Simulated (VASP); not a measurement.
# InPd: energy above the fitted minimum against volume, fitted and tested on a withheld row

System: InPd, 1 In and 1 Pd in the cell, space group Pm-3m. From the study “A VASP study of InPd (r2SCAN + rVV10): structure first, properties next”.

Method: Birch-Murnaghan fit, r2SCAN with rVV10; plane waves and PAW (VASP 6.6.1). Spin-orbit coupling is left out, and with elements this heavy it would split and shift bands near the Fermi level. The k-sampling is coarse for a metal, so the Fermi level, pressures and the shape of the cell carry errors. With an odd electron count and no spin the cell is a metal by construction. No search among competing phases was made, and a listed structure need not be the one stable at ambient conditions. All values are for a static lattice at zero temperature.

Computed values, one withheld:

| volume (Å³/atom) | energy above the fitted minimum (eV/atom) |
| --- | --- |
| 16.273 | 0.03234 |
| 16.62 | 0.01398 |
| 16.966 | 0.00356 |
| 17.312 | ? |
| 17.658 | 0.00251 |
| 18.005 | 0.01042 |
| 18.351 | 0.02285 |

**Question.** What energy above the fitted minimum should the row at volume = 17.312 Å³/atom hold? Fit a suitable law to the other rows.

**Law.** Energy against volume follows the Birch–Murnaghan form, which is a polynomial in the Eulerian strain: third order, a cubic in t = (V/17.312)^(−2/3) − 1. In symbols, E = c0 + c1 t + c2 t² + c3 t³, with energy above the fitted minimum in eV/atom.

**Fit.** Least squares on 6 rows gives c0 = 2.0425e-5, c1 = 0.0280138, c2 = 16.9775 and c3 = 13.5689.

| volume (Å³/atom) | t | computed | fit | computed − fit |
| --- | --- | --- | --- | --- |
| 16.273 | 0.042125 | 0.03234 | 0.032341 | -0.000001 |
| 16.62 | 0.027569 | 0.01398 | 0.013980 | 0.000000 |
| 16.966 | 0.01355 | 0.00356 | 0.003551 | 0.000009 |
| 17.658 | -0.013106 | 0.00251 | 0.002539 | -0.000029 |
| 18.005 | -0.025827 | 0.01042 | 0.010388 | 0.000032 |
| 18.351 | -0.038111 | 0.02285 | 0.022861 | -0.000011 |

The slope vanishes at t = -8.26e-4, so the minimum lies at V = 17.312 × (1 + t)^(−3/2) = 17.33 Å³/atom. There B = V d²E/dV² = (4/9)(1 + t)² (d²E/dt²) / V = 139 GPa.

**Prediction.** At volume = 17.312 Å³/atom, t = 0, so the law predicts 0.000020 eV/atom. The computed value is 0.00001 eV/atom, 0.000010 below the prediction. The row lies between fitted rows, so this is an interpolation. The miss is smaller than the rms residual of the fit, 0.000019.

Wall times in the study that this comes from, which may hold more runs than are used here (VASP, r2SCAN+rVV10, InPd, 2 atoms, cutoff 400 eV), all on 2 MPI ranks of Intel Xeon Platinum 8259CL at 2.50GHz (Skylake/Cascade Lake), shared host:

| run | k-mesh | runs | wall time |
| --- | --- | --- | --- |
| cell relaxation | 6×6×6 | 2 | 41 s to 2.3 min each |
| SCF | 6×6×6 | 8 | 26 to 47 s each |
| SCF and bands | 6×6×6 | 1 | 71 s |
| SCF and DOS | 9×9×9 | 1 | 61 s |

[Hosts, paths, dates, database ids (printed as entryN), source tags and the programs' standing remarks are cut or masked in the printed files.]

[A measured line is paired with the nearest computed mode of its activity, which favours agreement.]

[In band tables of VASP the shares of atoms and orbitals are scaled to a sum of 1 inside the atoms' spheres.]
